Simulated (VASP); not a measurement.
Input of a VASP 6.6.1 run:

File INCAR:

```
SYSTEM = CuPd3
  PREC = Accurate
  ENCUT = 520
  EDIFF = 1E-6
  ISMEAR = -1
  SIGMA = 0.05
  LREAL = .False.
  LASPH = .True.
  NELM = 100
  ALGO = Fast
  ISIF = 2
  LWAVE = .False.
  LCHARG = .False.
  NBANDS = 28
```

KPOINTS

```
regular mesh
0
Gamma
  10 10 10
  0 0 0
```

Contents of POSCAR:

```
CuPd3
1.0
   -1.9053191100      1.9053191100      3.9121796500
    1.9053191100     -1.9053191100      3.9121796500
    1.9053191100      1.9053191100     -3.9121796500
Pd Cu
3 1
Direct
    0.5000000000      0.5000000000      0.0000000000
    0.2500000000      0.7500000000      0.5000000000
    0.7500000000      0.2500000000      0.5000000000
    0.0000000000      0.0000000000      0.0000000000
```

Potentials or basis: VASP PAW LDA potentials, release 64 (Pd, Cu).

The run is started by

```bash
$ cat potpaw_LDA.64/Pd/POTCAR potpaw_LDA.64/Cu/POTCAR > POTCAR
$ mpirun -np 1 vasp_std > vasp.out
```

Task: Estimate the band gap on the k mesh.

Result: Zero (an odd number of electrons rules out a gap without spin polarisation).

Task: Estimate the pressure.

Result: -10.0 GPa.

Stress tensor (GPa, compression positive):
```
 -9.86   0.00   0.00
  0.00  -9.86   0.00
  0.00   0.00 -10.40
```

Caveat: the cell stands under tension.

Cost: the LDA single point behind this (4 atoms in its input) took 1.9 min of wall time on one MPI rank of Intel Xeon 6975P-C (Granite Rapids). The host was shared with other jobs.
